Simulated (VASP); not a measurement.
# YAu (Pm-3m) in VASP: single point with r2SCAN

Aim: the single point of YAu with r2SCAN.

Everything below comes from runs of VASP 6.6.1. Logs are shortened: lines on timing, memory, paths and dates and some standing lists are left out, and cuts for length are marked.

## 1. Starting point

The structure is cubic, space group Pm-3m (No. 221). Conventional cell: a = 3.559 Å, b = 3.559 Å, c = 3.559 Å, α = 90.00°, β = 90.00°, γ = 90.00°. Y (site symmetry m-3m) has 8 Au at 3.08 Å as nearest neighbours. Around Au (site symmetry m-3m) lie 8 Y at 3.08 Å.

## 2. Single point, r2SCAN

Contents of POSCAR:

```
YAu
1.0
    3.5590000000      0.0000000000      0.0000000000
    0.0000000000      3.5590000000      0.0000000000
    0.0000000000      0.0000000000      3.5590000000
Y Au
1 1
Direct
    0.5000000000      0.5000000000      0.5000000000
    0.0000000000      0.0000000000      0.0000000000
```

Contents of INCAR.step1:

```
SYSTEM = YAu
PREC = Accurate
ENCUT = 520
ISMEAR = 0
SIGMA = 0.15
LREAL = .False.
LASPH = .True.
NELM = 100
NBANDS = 18
GGA = PE
ALGO = Normal
EDIFF = 1E-4
LWAVE = .True.
LCHARG = .False.
```

Contents of INCAR.step2:

```
SYSTEM = YAu
PREC = Accurate
ENCUT = 520
EDIFF = 1E-6
ISMEAR = 0
SIGMA = 0.15
LREAL = .False.
LASPH = .True.
NELM = 100
ALGO = Normal
ISIF = 2
LWAVE = .False.
LCHARG = .False.
METAGGA = R2SCAN
LMIXTAU = .True.
NBANDS = 18
ISTART = 1
```

Contents of KPOINTS:

```
Automatic mesh
0
Gamma
  14 14 14
  0 0 0
```

Potentials or basis: VASP PAW PBE potentials, release 64 (Y_sv, Au).

The run is started by

```bash
$ cat potpaw_PBE.64/Y_sv/POTCAR potpaw_PBE.64/Au/POTCAR > POTCAR
$ cp INCAR.step1 INCAR
$ mpirun -np 1 vasp_std > vasp.out
$ cp INCAR.step2 INCAR
$ mpirun -np 1 vasp_std > vasp.out
```

OUTCAR:

```text
SYSTEM = YAu
   PREC = Accurate
   ENCUT = 520
   EDIFF = 1E-6
   ISMEAR = 0
   LREAL = .False.
   LASPH = .True.
   NELM = 100
   ISIF = 2
   METAGGA = R2SCAN
   ISTART = 1

 ion  position               nearest neighbor table
   1  0.500  0.500  0.500-   2 3.08   2 3.08   2 3.08   2 3.08   2 3.08   2 3.08   2 3.08   2 3.08

   2  0.000  0.000  0.000-   1 3.08   1 3.08   1 3.08   1 3.08   1 3.08   1 3.08   1 3.08   1 3.08

  LATTYP: Found a simple cubic cell.
 ALAT       =     3.5590000000

  Lattice vectors:

 A1 = (   3.5590000000,   0.0000000000,   0.0000000000)
 A2 = (   0.0000000000,   3.5590000000,   0.0000000000)
 A3 = (   0.0000000000,   0.0000000000,   3.5590000000)

Analysis of symmetry for initial positions (statically):
=====================================================================
 Subroutine PRICEL returns:
 Original cell was already a primitive cell.

 Routine SETGRP: Setting up the symmetry group for a
 simple cubic supercell.

 Subroutine GETGRP returns: Found 48 space group operations
 (whereof 48 operations were pure point group operations)
 out of a pool of 48 trial point group operations.

The static configuration has the point symmetry O_h .

Analysis of symmetry for dynamics (positions and initial velocities):
=====================================================================
 Subroutine PRICEL returns:
 Original cell was already a primitive cell.

 Routine SETGRP: Setting up the symmetry group for a
 simple cubic supercell.

 Subroutine GETGRP returns: Found 48 space group operations
 (whereof 48 operations were pure point group operations)
 out of a pool of 48 trial point group operations.

The dynamic configuration has the point symmetry O_h .

 Subroutine INISYM returns: Found 48 space group operations
 (whereof 48 operations are pure point group operations),
 and found     1 'primitive' translations

----------------------------------------------------------------------------------------

                                     Primitive cell

  volume of cell :      45.0800

  direct lattice vectors                    reciprocal lattice vectors
     3.559000000  0.000000000  0.000000000     0.280977803  0.000000000  0.000000000
     0.000000000  3.559000000  0.000000000     0.000000000  0.280977803  0.000000000
     0.000000000  0.000000000  3.559000000     0.000000000  0.000000000  0.280977803

  length of vectors
     3.559000000  3.559000000  3.559000000     0.280977803  0.280977803  0.280977803

  position of ions in fractional coordinates (direct lattice)
     0.500000000  0.500000000  0.500000000
     0.000000000  0.000000000  0.000000000

  ion indices of the primitive-cell ions
   primitive index   ion index
                 1           1
                 2           2

----------------------------------------------------------------------------------------

 KPOINTS: Automatic mesh

Automatic generation of k-mesh.
 Grid dimensions read from file:
 generate k-points for:   14   14   14

 Generating k-lattice:

  Cartesian coordinates                     Fractional coordinates (reciprocal lattice)
     0.020069843  0.000000000  0.000000000     0.071428571  0.000000000  0.000000000
     0.000000000  0.020069843  0.000000000     0.000000000  0.071428571  0.000000000
     0.000000000  0.000000000  0.020069843     0.000000000  0.000000000  0.071428571

  Length of vectors
     0.020069843  0.020069843  0.020069843

  Shift w.r.t. Gamma in fractional coordinates (k-lattice)
     0.000000000  0.000000000  0.000000000

 Subroutine IBZKPT returns following result:
 ===========================================

 Found    120 irreducible k-points:

 Following reciprocal coordinates:
            Coordinates               Weight
  0.000000  0.000000  0.000000      1.000000
  0.071429  0.000000  0.000000      6.000000
  0.142857  0.000000  0.000000      6.000000
  0.214286  0.000000  0.000000      6.000000
  0.285714  0.000000  0.000000      6.000000
  0.357143  0.000000  0.000000      6.000000
[... 16 lines left out ...]
  0.285714  0.214286  0.000000     24.000000
  0.357143  0.214286  0.000000     24.000000
 [... further k-points ...]
   k-points           NKPTS =    120   k-points in BZ     NKDIM =    120   number of bands    NBANDS=     18
   number of dos      NEDOS =    301   number of ions     NIONS =      2
   total plane-waves  NPLWV =  21952
   dimension x,y,z NGX =    28 NGY =   28 NGZ =   28
   dimension x,y,z NGXF=    56 NGYF=   56 NGZF=   56
   ions per type =               1   1
   NGX,Y,Z   is equivalent  to a cutoff of  13.08, 13.08, 13.08 a.u.
   NGXF,Y,Z  is equivalent  to a cutoff of  26.16, 26.16, 26.16 a.u.
 SYSTEM =  YAu
   PREC   = accura    normal or accurate (medium, high low for compatibility)
   ISTART =      1    job   : 0-new  1-cont  2-samecut
   ICHARG =      0    charge: 1-file 2-atom 10-const
   ISPIN  =      1    spin polarized calculation?
   LNONCOLLINEAR =      F non collinear calculations
   LSORBIT =      F    spin-orbit coupling
   LASPH  =      T    aspherical Exc in radial PAW
   ENCUT  =  520.0 eV  38.22 Ry    6.18 a.u.   6.62  6.62  6.62*2*pi/ulx,y,z
   NELM   =    100;   NELMIN=  2; NELMDL=  0     # of ELM steps
   EDIFF  = 0.1E-05   stopping-criterion for ELM
   LREAL  =      F    real-space projection
   EDIFFG = 0.1E-04   stopping-criterion for IOM
   NSW    =      0    number of steps for IOM
   IBRION =     -1    ionic relax: 0-MD 1-quasi-New 2-CG
   NFREE  =      0    steps in history (QN), initial steepest desc. (CG)
   ISIF   =      2    stress and relaxation
   ISYM   =      2    0-nonsym 1-usesym 2-fastsym
   POTIM  = 0.5000    time-step for ionic-motion
   TEBEG  =    0.0;   TEEND  =   0.0 temperature during run
   PSTRESS=    0.0 pullay stress
   NELECT =      22.0000    total number of electrons
   NUPDOWN=      -1.0000    fix difference up-down
   EMIN   =  10.00;   EMAX   =-10.00  energy-range for DOS
   EFERMI =   0.00;   METHOD = LEGACY
   ISMEAR =     0;   SIGMA  =   0.15  broadening in eV -4-tet -1-fermi 0-gaus
   EFERMI_NEDOS =   21; number of points for ismear=-14 and -15
   IALGO  =     38    algorithm
   IMIX   =      4    mixing-type and parameters
     AMIX     =   0.40;   BMIX     =  1.00
     AMIX_MAG =   1.60;   BMIX_MAG =  1.00
  volume/ion in A,a.u.               =      22.54       152.11
  Fermi-wavevector in a.u.,A,eV,Ry     =   1.288905  2.435678 22.603050  1.661277
  Thomas-Fermi vector in A             =   2.420831
   LORBIT       =      0    0 simple, 1 ext, 2 COOP (PROOUT), +10 PAW based schemes
   METAGGA = R2SCAN    functional components
   LHFCALC =     F    Hartree Fock is set to
   AEXX    =    0.0000 exact exchange contribution
   IVDW    =     0    specifies the selected vdW correction
   LEPSILON=     F    determine dielectric tensor
   LRPA    =     F    only Hartree local field effects (RPA)
 non-spin polarized calculation
 Gauss-broadening in eV      SIGMA  =   0.15
  energy-cutoff  :      520.00
  volume of cell :       45.08
 maximum number of plane-waves:      1237
 NGX is ok and might be reduce to    28
   NGX = 13   NGY = 13   NGZ = 13

 number of electron      22.0000002 magnetization

 Free energy of the ion-electron system (eV)
  ---------------------------------------------------
  ext. energy  EPLUGINS =         0.00000000
  ---------------------------------------------------
  free energy    TOTEN  =       -72.75812747 eV

  energy without entropy =      -72.74601650  energy(sigma->0) =      -72.75207199

 E-fermi :   6.4054     XC(G=0): -11.8677

 val. band max:        6.3849640383   @ k =   0.3571   0.2857   0.2857
 cond. band min:       6.4117634381   @ k =   0.2857   0.2143   0.0714
 fundamental gap:      0.0267993998
 Fermi energy:         6.4054284375

 k-point     1 :       0.0000    0.0000    0.0000
  band No.  band energies     occupation
      1     -38.2573      2.00000
      2     -17.4438      2.00000
      3     -17.4438      2.00000
      4     -17.4438      2.00000
      5      -1.5866      2.00000
      6       0.3589      2.00000
[... 10 lines left out ...]
     17      12.2730      0.00000
     18      12.2730      0.00000

 k-point     2 :       0.0714    0.0000    0.0000
  band No.  band energies     occupation
      1     -38.2560      2.00000
      2     -17.4625      2.00000
      3     -17.4426      2.00000
      4     -17.4426      2.00000
      5      -1.4995      2.00000
      6       0.3784      2.00000
[... 10 lines left out ...]
     17      12.8707      0.00000
     18      12.8707      0.00000

 k-point     3 :       0.1429    0.0000    0.0000
  band No.  band energies     occupation
      1     -38.2523      2.00000
      2     -17.5145      2.00000
      3     -17.4393      2.00000
      4     -17.4393      2.00000
      5      -1.2451      2.00000
      6       0.4340      2.00000
[... 10 lines left out ...]
     17      13.8804      0.00000
     18      13.8804      0.00000

 k-point     4 :       0.2143    0.0000    0.0000
  band No.  band energies     occupation
      1     -38.2470      2.00000
      2     -17.5886      2.00000
      3     -17.4346      2.00000
      4     -17.4346      2.00000
      5      -0.8477      2.00000
      6       0.5174      2.00000
[... 375 lines left out ...]
      4     -17.4231      2.00000
      5      -0.2953      2.00000
      6       0.7346      2.00000
[... 10 lines left out ...]
     17      13.3970      0.00000
     18      16.0587      0.00000

 k-point    23 :       0.2857    0.2143    0.0000
  band No.  band energies     occupation
      1     -38.2316      2.00000
      2     -17.6499      2.00000
      3     -17.5601      2.00000
      4     -17.4165      2.00000
      5       0.0018      2.00000
      6       0.8249      2.00000
[... 10 lines left out ...]
     17      13.8191      0.00000
     18      16.7293      0.00000

 k-point    24 :       0.3571    0.2143    0.0000
  band No.  band energies     occupation
      1     -38.2265      2.00000
      2     -17.7169      2.00000
      3     -17.5524      2.00000
      4     -17.4106      2.00000
      5       0.2341      2.00000
      6       0.8818      2.00000
[... 10 lines left out ...]
     17      14.4374      0.00000
     18      17.3809      0.00000

 [... further k-points ...]
[... 5 lines left out ...]
  --------------------------------------------------------------------------------------
  -------------------------------------------------------------------------------------
  Total        0.6214804      0.6214804      0.6214804      0.0000000     -0.0000000     -0.0000000
  in kB       22.0878808     22.0878808     22.0878808      0.0000000     -0.0000000     -0.0000000
  external PRESSURE =      22.0878808 kB  Pullay stress =       0.0000000 kB

 VOLUME and BASIS-vectors are now :
 -----------------------------------------------------------------------------
  energy-cutoff  :      520.00
  volume of cell :       45.08
      direct lattice vectors                 reciprocal lattice vectors
     3.559000000  0.000000000  0.000000000     0.280977803  0.000000000  0.000000000
     0.000000000  3.559000000  0.000000000     0.000000000  0.280977803  0.000000000
     0.000000000  0.000000000  3.559000000     0.000000000  0.000000000  0.280977803

 POSITION                                       TOTAL-FORCE (eV/Angst)
 -----------------------------------------------------------------------------------
      1.77950      1.77950      1.77950         0.000000      0.000000      0.000000
      0.00000      0.00000      0.00000         0.000000      0.000000      0.000000
 -----------------------------------------------------------------------------------
    total drift:                               -0.000000      0.000000      0.000000

  FREE ENERGIE OF THE ION-ELECTRON SYSTEM (eV)
  ---------------------------------------------------
  free  energy   TOTEN  =       -72.7581274741 eV

  energy  without entropy=      -72.7460164985  energy(sigma->0) =      -72.75207199
```

Run time: 4.7 min. Hardware: 1 thread of Intel Xeon Platinum 8375C at 2.90GHz (Ice Lake), shared host; peak memory 0.26 GiB.

Results:

```
Free energy            : -72.7581 eV
Pressure               : 2.2 GPa
Band gap on the k mesh : none (metal or under the smearing width)
```

Levels at points of the mesh, in eV from the Fermi level:
```
           k point  band 8  band 9  band 10  band 11  band 12  band 13  band 14  band 15
(0.00, 0.00, 0.00)   -4.75   -4.75    -4.75     1.14     1.14     4.73     4.73     4.73
(0.50, 0.00, 0.00)   -4.94   -4.59    -3.40    -3.22     0.22     1.49     1.49     4.20
(0.50, 0.50, 0.00)   -5.32   -4.02    -2.98     0.08     0.08     1.69     3.98     3.98
(0.50, 0.50, 0.50)   -3.99   -3.99    -1.90    -1.90    -1.90    -0.11     5.71     5.71
```

Caveat: the PAW data sets were made with another functional, which shifts forces and pressure a little. Spin-orbit coupling is left out, which matters for the levels of Au.
